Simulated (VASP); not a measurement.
# Ti2Te2P (R-3m) in VASP: single point with r2SCAN

Aim: the single point of Ti2Te2P with r2SCAN.

Everything below comes from runs of VASP 6.6.1. Logs are shortened: lines on timing, memory, paths and dates and some standing lists are left out, and cuts for length are marked.

## Step 1: The cell of the first run

Symmetry: R-3m, No. 166, trigonal system. Conventional cell: a = 3.618 Å, b = 3.618 Å, c = 29.566 Å, α = 90.00°, β = 90.00°, γ = 120.00°. Ti (site symmetry 3m) has 3 P at 2.47 Å and 3 Te at 2.75 Å and 3 Ti at 3.36 Å within 3.4 Å. Te (site symmetry 3m) has 3 Ti at 2.75 Å and 6 Te at 3.62 Å and 3 P at 3.74 Å within 3.8 Å. Within 3.3 Å of P (site symmetry -3m) lie 6 Ti at 2.47 Å.

## Step 2: Single point, r2SCAN

The input, POSCAR:

```
Ti2Te2P
1.0
    1.8088087998      1.0443166568      9.8552642402
   -1.8088087998      1.0443166568      9.8552642402
    0.0000000000     -2.0886333136      9.8552642402
Ti Te P
2 2 1
Direct
    0.6221630000      0.6221630000      0.6221630000
    0.3778370000      0.3778370000      0.3778370000
    0.2282530000      0.2282530000      0.2282530000
    0.7717470000      0.7717470000      0.7717470000
    0.0000000000      0.0000000000      0.0000000000
```

The input, INCAR.step1:

```
PREC = Accurate ; ENCUT = 520
ISMEAR = 1 ; SIGMA = 0.2
LREAL = False ; LASPH = True
NELM = 100 ; NBANDS = 28
GGA = PE ; ALGO = Normal
EDIFF = 1E-4 ; LWAVE = True
LCHARG = False
```

The input, INCAR.step2:

```
PREC = Accurate ; ENCUT = 520
EDIFF = 1E-6 ; ISMEAR = 1
SIGMA = 0.2 ; LREAL = False
LASPH = True ; NELM = 100
ALGO = Normal ; ISIF = 2
LWAVE = False ; LCHARG = True
METAGGA = R2SCAN ; LMIXTAU = True
LELF = True ; LVHAR = True
NBANDS = 28 ; ISTART = 1
```

The input, KPOINTS:

```
Automatic mesh
0
Gamma
  9 9 9
```

Potentials or basis: VASP PAW PBE potentials, release 64 (Ti_sv, Te, P).

Launch:

```bash
$ cat potpaw_PBE.64/Ti_sv/POTCAR potpaw_PBE.64/Te/POTCAR potpaw_PBE.64/P/POTCAR > POTCAR
$ cp INCAR.step1 INCAR
$ mpirun -np 1 vasp_std > vasp.out
$ cp INCAR.step2 INCAR
$ mpirun -np 1 vasp_std > vasp.out
```

OUTCAR:

```text
PREC = Accurate
   ENCUT = 520
   EDIFF = 1E-6
   ISMEAR = 1
   LREAL = False
   LASPH = True
   NELM = 100
   ISIF = 2
   METAGGA = R2SCAN
   ISTART = 1

 ion  position               nearest neighbor table
   1  0.622  0.622  0.622-   5 2.47   5 2.47   5 2.47   3 2.75   3 2.75   3 2.75
   2  0.378  0.378  0.378-   5 2.47   5 2.47   5 2.47   4 2.75   4 2.75   4 2.75
   3  0.228  0.228  0.228-   1 2.75   1 2.75   1 2.75
   4  0.772  0.772  0.772-   2 2.75   2 2.75   2 2.75
   5  0.000  0.000  0.000-   1 2.47   1 2.47   2 2.47   2 2.47   1 2.47   2 2.47

  LATTYP: Found a trigonal (rhomboedric) cell.
 ALAT       =    10.0741560340
 COS(alpha) =     0.9355239797

  Lattice vectors:

 A1 = (   1.8088087998,   1.0443166568,   9.8552642402)
 A2 = (  -1.8088087998,   1.0443166568,   9.8552642402)
 A3 = (   0.0000000000,  -2.0886333136,   9.8552642402)

Analysis of symmetry for initial positions (statically):
=====================================================================
 Subroutine PRICEL returns:
 Original cell was already a primitive cell.

 Routine SETGRP: Setting up the symmetry group for a
 trigonal (rhombohedral) supercell.

 Subroutine GETGRP returns: Found 12 space group operations
 (whereof 12 operations were pure point group operations)
 out of a pool of 12 trial point group operations.

The static configuration has the point symmetry D_3d.

Analysis of symmetry for dynamics (positions and initial velocities):
=====================================================================
 Subroutine PRICEL returns:
 Original cell was already a primitive cell.

 Routine SETGRP: Setting up the symmetry group for a
 trigonal (rhombohedral) supercell.

 Subroutine GETGRP returns: Found 12 space group operations
 (whereof 12 operations were pure point group operations)
 out of a pool of 12 trial point group operations.

The dynamic configuration has the point symmetry D_3d.

 Subroutine INISYM returns: Found 12 space group operations
 (whereof 12 operations are pure point group operations),
 and found     1 'primitive' translations

----------------------------------------------------------------------------------------

                                     Primitive cell

  volume of cell :     111.6977

  direct lattice vectors                    reciprocal lattice vectors
     1.808808800  1.044316657  9.855264240     0.276425015  0.159593994  0.033822871
    -1.808808800  1.044316657  9.855264240    -0.276425015  0.159593994  0.033822871
     0.000000000 -2.088633314  9.855264240     0.000000000 -0.319187989  0.033822871

  length of vectors
    10.074156034 10.074156034 10.074156161     0.320975106  0.320975106  0.320975013

  position of ions in fractional coordinates (direct lattice)
     0.622163000  0.622163000  0.622163000
     0.377837000  0.377837000  0.377837000
     0.228253000  0.228253000  0.228253000
     0.771747000  0.771747000  0.771747000
     0.000000000  0.000000000  0.000000000

  ion indices of the primitive-cell ions
   primitive index   ion index
                 1           1
                 2           2
                 3           3
                 4           4
                 5           5

----------------------------------------------------------------------------------------

 KPOINTS: Automatic mesh

Automatic generation of k-mesh.
 Grid dimensions read from file:
 generate k-points for:    9    9    9

 Generating k-lattice:

  Cartesian coordinates                     Fractional coordinates (reciprocal lattice)
     0.030713891  0.017732666  0.003758097     0.111111111 -0.000000000 -0.000000000
    -0.030713891  0.017732666  0.003758097    -0.000000000  0.111111111 -0.000000000
     0.000000000 -0.035465332  0.003758097    -0.000000000 -0.000000000  0.111111111

  Length of vectors
     0.035663901  0.035663901  0.035663890

  Shift w.r.t. Gamma in fractional coordinates (k-lattice)
     0.000000000  0.000000000  0.000000000

 Subroutine IBZKPT returns following result:
 ===========================================

 Found     85 irreducible k-points:

 Following reciprocal coordinates:
            Coordinates               Weight
  0.000000  0.000000  0.000000      1.000000
  0.111111  0.000000  0.000000      6.000000
  0.222222 -0.000000  0.000000      6.000000
  0.333333 -0.000000  0.000000      6.000000
  0.444444 -0.000000  0.000000      6.000000
  0.111111  0.111111  0.000000      6.000000
[... 16 lines left out ...]
 -0.333333  0.333333  0.000000      6.000000
  0.444444  0.444444  0.000000      6.000000
 [... further k-points ...]
   k-points           NKPTS =     85   k-points in BZ     NKDIM =     85   number of bands    NBANDS=     28
   number of dos      NEDOS =    301   number of ions     NIONS =      5
   total plane-waves  NPLWV = 512000
   dimension x,y,z NGX =    80 NGY =   80 NGZ =   80
   dimension x,y,z NGXF=   160 NGYF=  160 NGZF=  160
   ions per type =               2   2   1
   NGX,Y,Z   is equivalent  to a cutoff of  13.20, 13.20, 13.20 a.u.
   NGXF,Y,Z  is equivalent  to a cutoff of  26.40, 26.40, 26.40 a.u.
 SYSTEM =  unknown system
   PREC   = accura    normal or accurate (medium, high low for compatibility)
   ISTART =      1    job   : 0-new  1-cont  2-samecut
   ICHARG =      0    charge: 1-file 2-atom 10-const
   ISPIN  =      1    spin polarized calculation?
   LNONCOLLINEAR =      F non collinear calculations
   LSORBIT =      F    spin-orbit coupling
   LASPH  =      T    aspherical Exc in radial PAW
   ENCUT  =  520.0 eV  38.22 Ry    6.18 a.u.  18.73 18.73 18.73*2*pi/ulx,y,z
   NELM   =    100;   NELMIN=  2; NELMDL=  0     # of ELM steps
   EDIFF  = 0.1E-05   stopping-criterion for ELM
   LREAL  =      F    real-space projection
[... 7 lines left out ...]
   TEBEG  =    0.0;   TEEND  =   0.0 temperature during run
   PSTRESS=    0.0 pullay stress
   NELECT =      41.0000    total number of electrons
   NUPDOWN=      -1.0000    fix difference up-down
   EMIN   =  10.00;   EMAX   =-10.00  energy-range for DOS
   EFERMI =   0.00;   METHOD = LEGACY
   ISMEAR =     1;   SIGMA  =   0.20  broadening in eV -4-tet -1-fermi 0-gaus
   EFERMI_NEDOS =   21; number of points for ismear=-14 and -15
   IALGO  =     38    algorithm
   IMIX   =      4    mixing-type and parameters
     AMIX     =   0.40;   BMIX     =  1.00
     AMIX_MAG =   1.60;   BMIX_MAG =  1.00
  volume/ion in A,a.u.               =      22.34       150.75
  Fermi-wavevector in a.u.,A,eV,Ry     =   1.172163  2.215067 18.693942  1.373966
  Thomas-Fermi vector in A             =   2.308596
   LORBIT       =      0    0 simple, 1 ext, 2 COOP (PROOUT), +10 PAW based schemes
   METAGGA = R2SCAN    functional components
   LHFCALC =     F    Hartree Fock is set to
   AEXX    =    0.0000 exact exchange contribution
   IVDW    =     0    specifies the selected vdW correction
   LEPSILON=     F    determine dielectric tensor
   LRPA    =     F    only Hartree local field effects (RPA)
 non-spin polarized calculation
 Methfessel and Paxton  Order N= 1 SIGMA  =   0.20
  energy-cutoff  :      520.00
  volume of cell :      111.70
 maximum number of plane-waves:      3031
 NGX is ok and might be reduce to    80
   NGX = 37   NGY = 37   NGZ = 37

 number of electron      41.0000003 magnetization

 Free energy of the ion-electron system (eV)
  ---------------------------------------------------
  ext. energy  EPLUGINS =         0.00000000
  ---------------------------------------------------
  free energy    TOTEN  =       -90.86897757 eV

  energy without entropy =      -90.87010336  energy(sigma->0) =      -90.86935284

 E-fermi :   7.2909     XC(G=0): -10.7650

 val. band max:        7.2666065236   @ k =  -0.4444   0.3333   0.2222
 cond. band min:       7.3160621814   @ k =   0.3333   0.2222   0.0000
 fundamental gap:      0.0494556579
 Fermi energy:         7.2908608580

 k-point     1 :       0.0000    0.0000    0.0000
  band No.  band energies     occupation
      1     -52.3422      2.00000
      2     -52.3303      2.00000
      3     -27.6039      2.00000
      4     -27.5639      2.00000
      5     -27.5639      2.00000
      6     -27.5481      2.00000
[... 20 lines left out ...]
     27      10.0724     -0.00000
     28      10.0724     -0.00000

 k-point     2 :       0.1111    0.0000    0.0000
  band No.  band energies     occupation
      1     -52.3412      2.00000
      2     -52.3299      2.00000
      3     -27.6021      2.00000
      4     -27.5741      2.00000
      5     -27.5671      2.00000
      6     -27.5545      2.00000
[... 20 lines left out ...]
     27       9.8106     -0.00000
     28      10.0021     -0.00000

 k-point     3 :       0.2222   -0.0000    0.0000
  band No.  band energies     occupation
      1     -52.3385      2.00000
      2     -52.3291      2.00000
      3     -27.6067      2.00000
      4     -27.5957      2.00000
      5     -27.5746      2.00000
      6     -27.5635      2.00000
[... 20 lines left out ...]
     27       9.6788     -0.00000
     28      10.1555     -0.00000

 k-point     4 :       0.3333   -0.0000    0.0000
  band No.  band energies     occupation
      1     -52.3352      2.00000
      2     -52.3284      2.00000
      3     -27.6312      2.00000
      4     -27.6137      2.00000
      5     -27.5827      2.00000
      6     -27.5576      2.00000
[... 20 lines left out ...]
     27       9.7188     -0.00000
     28      10.1374     -0.00000

 k-point     5 :       0.4444   -0.0000    0.0000
  band No.  band energies     occupation
      1     -52.3326      2.00000
      2     -52.3283      2.00000
      3     -27.6491      2.00000
      4     -27.6268      2.00000
      5     -27.5878      2.00000
      6     -27.5583      2.00000
[... 20 lines left out ...]
     27       9.7743     -0.00000
     28      10.4240     -0.00000

 k-point     6 :       0.1111    0.1111    0.0000
  band No.  band energies     occupation
      1     -52.3412      2.00000
      2     -52.3299      2.00000
      3     -27.6021      2.00000
      4     -27.5741      2.00000
      5     -27.5671      2.00000
      6     -27.5544      2.00000
[... 463 lines left out ...]
      5     -27.5908      2.00000
      6     -27.5642      2.00000
[... 20 lines left out ...]
     27       9.6509     -0.00000
     28      10.5554     -0.00000

 k-point    22 :      -0.4444    0.3333    0.0000
  band No.  band energies     occupation
      1     -52.3312      2.00000
      2     -52.3286      2.00000
      3     -27.6381      2.00000
      4     -27.6214      2.00000
      5     -27.6057      2.00000
      6     -27.5791      2.00000
[... 20 lines left out ...]
     27       9.7490     -0.00000
     28      10.1114     -0.00000

 k-point    23 :      -0.3333    0.3333    0.0000
  band No.  band energies     occupation
      1     -52.3295      2.00000
      2     -52.3295      2.00000
      3     -27.6316      2.00000
      4     -27.6178      2.00000
      5     -27.6178      2.00000
      6     -27.5886      2.00000
[... 20 lines left out ...]
     27       9.8965     -0.00000
     28      10.3420     -0.00000

 k-point    24 :       0.4444    0.4444    0.0000
  band No.  band energies     occupation
      1     -52.3326      2.00000
      2     -52.3283      2.00000
      3     -27.6491      2.00000
      4     -27.6268      2.00000
      5     -27.5878      2.00000
      6     -27.5583      2.00000
[... 20 lines left out ...]
     27       9.9070     -0.00000
     28      10.2646     -0.00000

 [... further k-points ...]

------------------------ aborting loop because EDIFF is reached ----------------------------------------

  FORCE on cell =-STRESS in cart. coord.  units (eV):
  Direction    XX          YY          ZZ          XY          YZ          ZX
  --------------------------------------------------------------------------------------
  -------------------------------------------------------------------------------------
  Total        1.7588203      1.7588217      1.8531145      0.0000000      0.0000000      0.0000000
  in kB       25.2282817     25.2283015     26.5808250      0.0000000      0.0000000      0.0000000
  external PRESSURE =      25.6791361 kB  Pullay stress =       0.0000000 kB

 VOLUME and BASIS-vectors are now :
 -----------------------------------------------------------------------------
  energy-cutoff  :      520.00
  volume of cell :      111.70
      direct lattice vectors                 reciprocal lattice vectors
     1.808808800  1.044316657  9.855264240     0.276425015  0.159593994  0.033822871
    -1.808808800  1.044316657  9.855264240    -0.276425015  0.159593994  0.033822871
     0.000000000 -2.088633314  9.855264240     0.000000000 -0.319187989  0.033822871

 POSITION                                       TOTAL-FORCE (eV/Angst)
 -----------------------------------------------------------------------------------
      0.00000      0.00000     18.39474         0.000000      0.000000      0.077481
      0.00000      0.00000     11.17105         0.000000     -0.000000     -0.077481
      0.00000      0.00000      6.74848         0.000000      0.000000     -0.303222
      0.00000      0.00000     22.81731         0.000000     -0.000000      0.303222
      0.00000      0.00000      0.00000         0.000000      0.000000      0.000000
 -----------------------------------------------------------------------------------
    total drift:                                0.000000     -0.000000      0.000000

  FREE ENERGIE OF THE ION-ELECTRON SYSTEM (eV)
  ---------------------------------------------------
  free  energy   TOTEN  =       -90.8689775723 eV

  energy  without entropy=      -90.8701033641  energy(sigma->0) =      -90.86935284
```

Wall time 72 min (1 thread of Intel Xeon 6975P-C (Granite Rapids), shared host); peak memory 1.2 GiB.

What came out:

- Free energy: -90.8690 eV
- Pressure: 2.6 GPa
- Largest force: 0.303 eV/Å
- Band gap on the k mesh: zero (an odd number of electrons rules out a gap without spin polarisation)

Forces on the atoms (eV/Å):
```
Ti   0.000  0.000  0.077
Ti   0.000  0.000 -0.077
Te   0.000  0.000 -0.303
Te   0.000  0.000  0.303
P    0.000  0.000  0.000
```

Caveat: the PAW data sets were made with another functional, which shifts forces and pressure a little; spin-orbit coupling is left out, which moves the levels of the heavy elements; an odd number of electrons without spin polarisation forces a metal; a magnetic or distorted state may lie lower.

The gap in the log of VASP goes by the Fermi energy; the results here count the filled bands.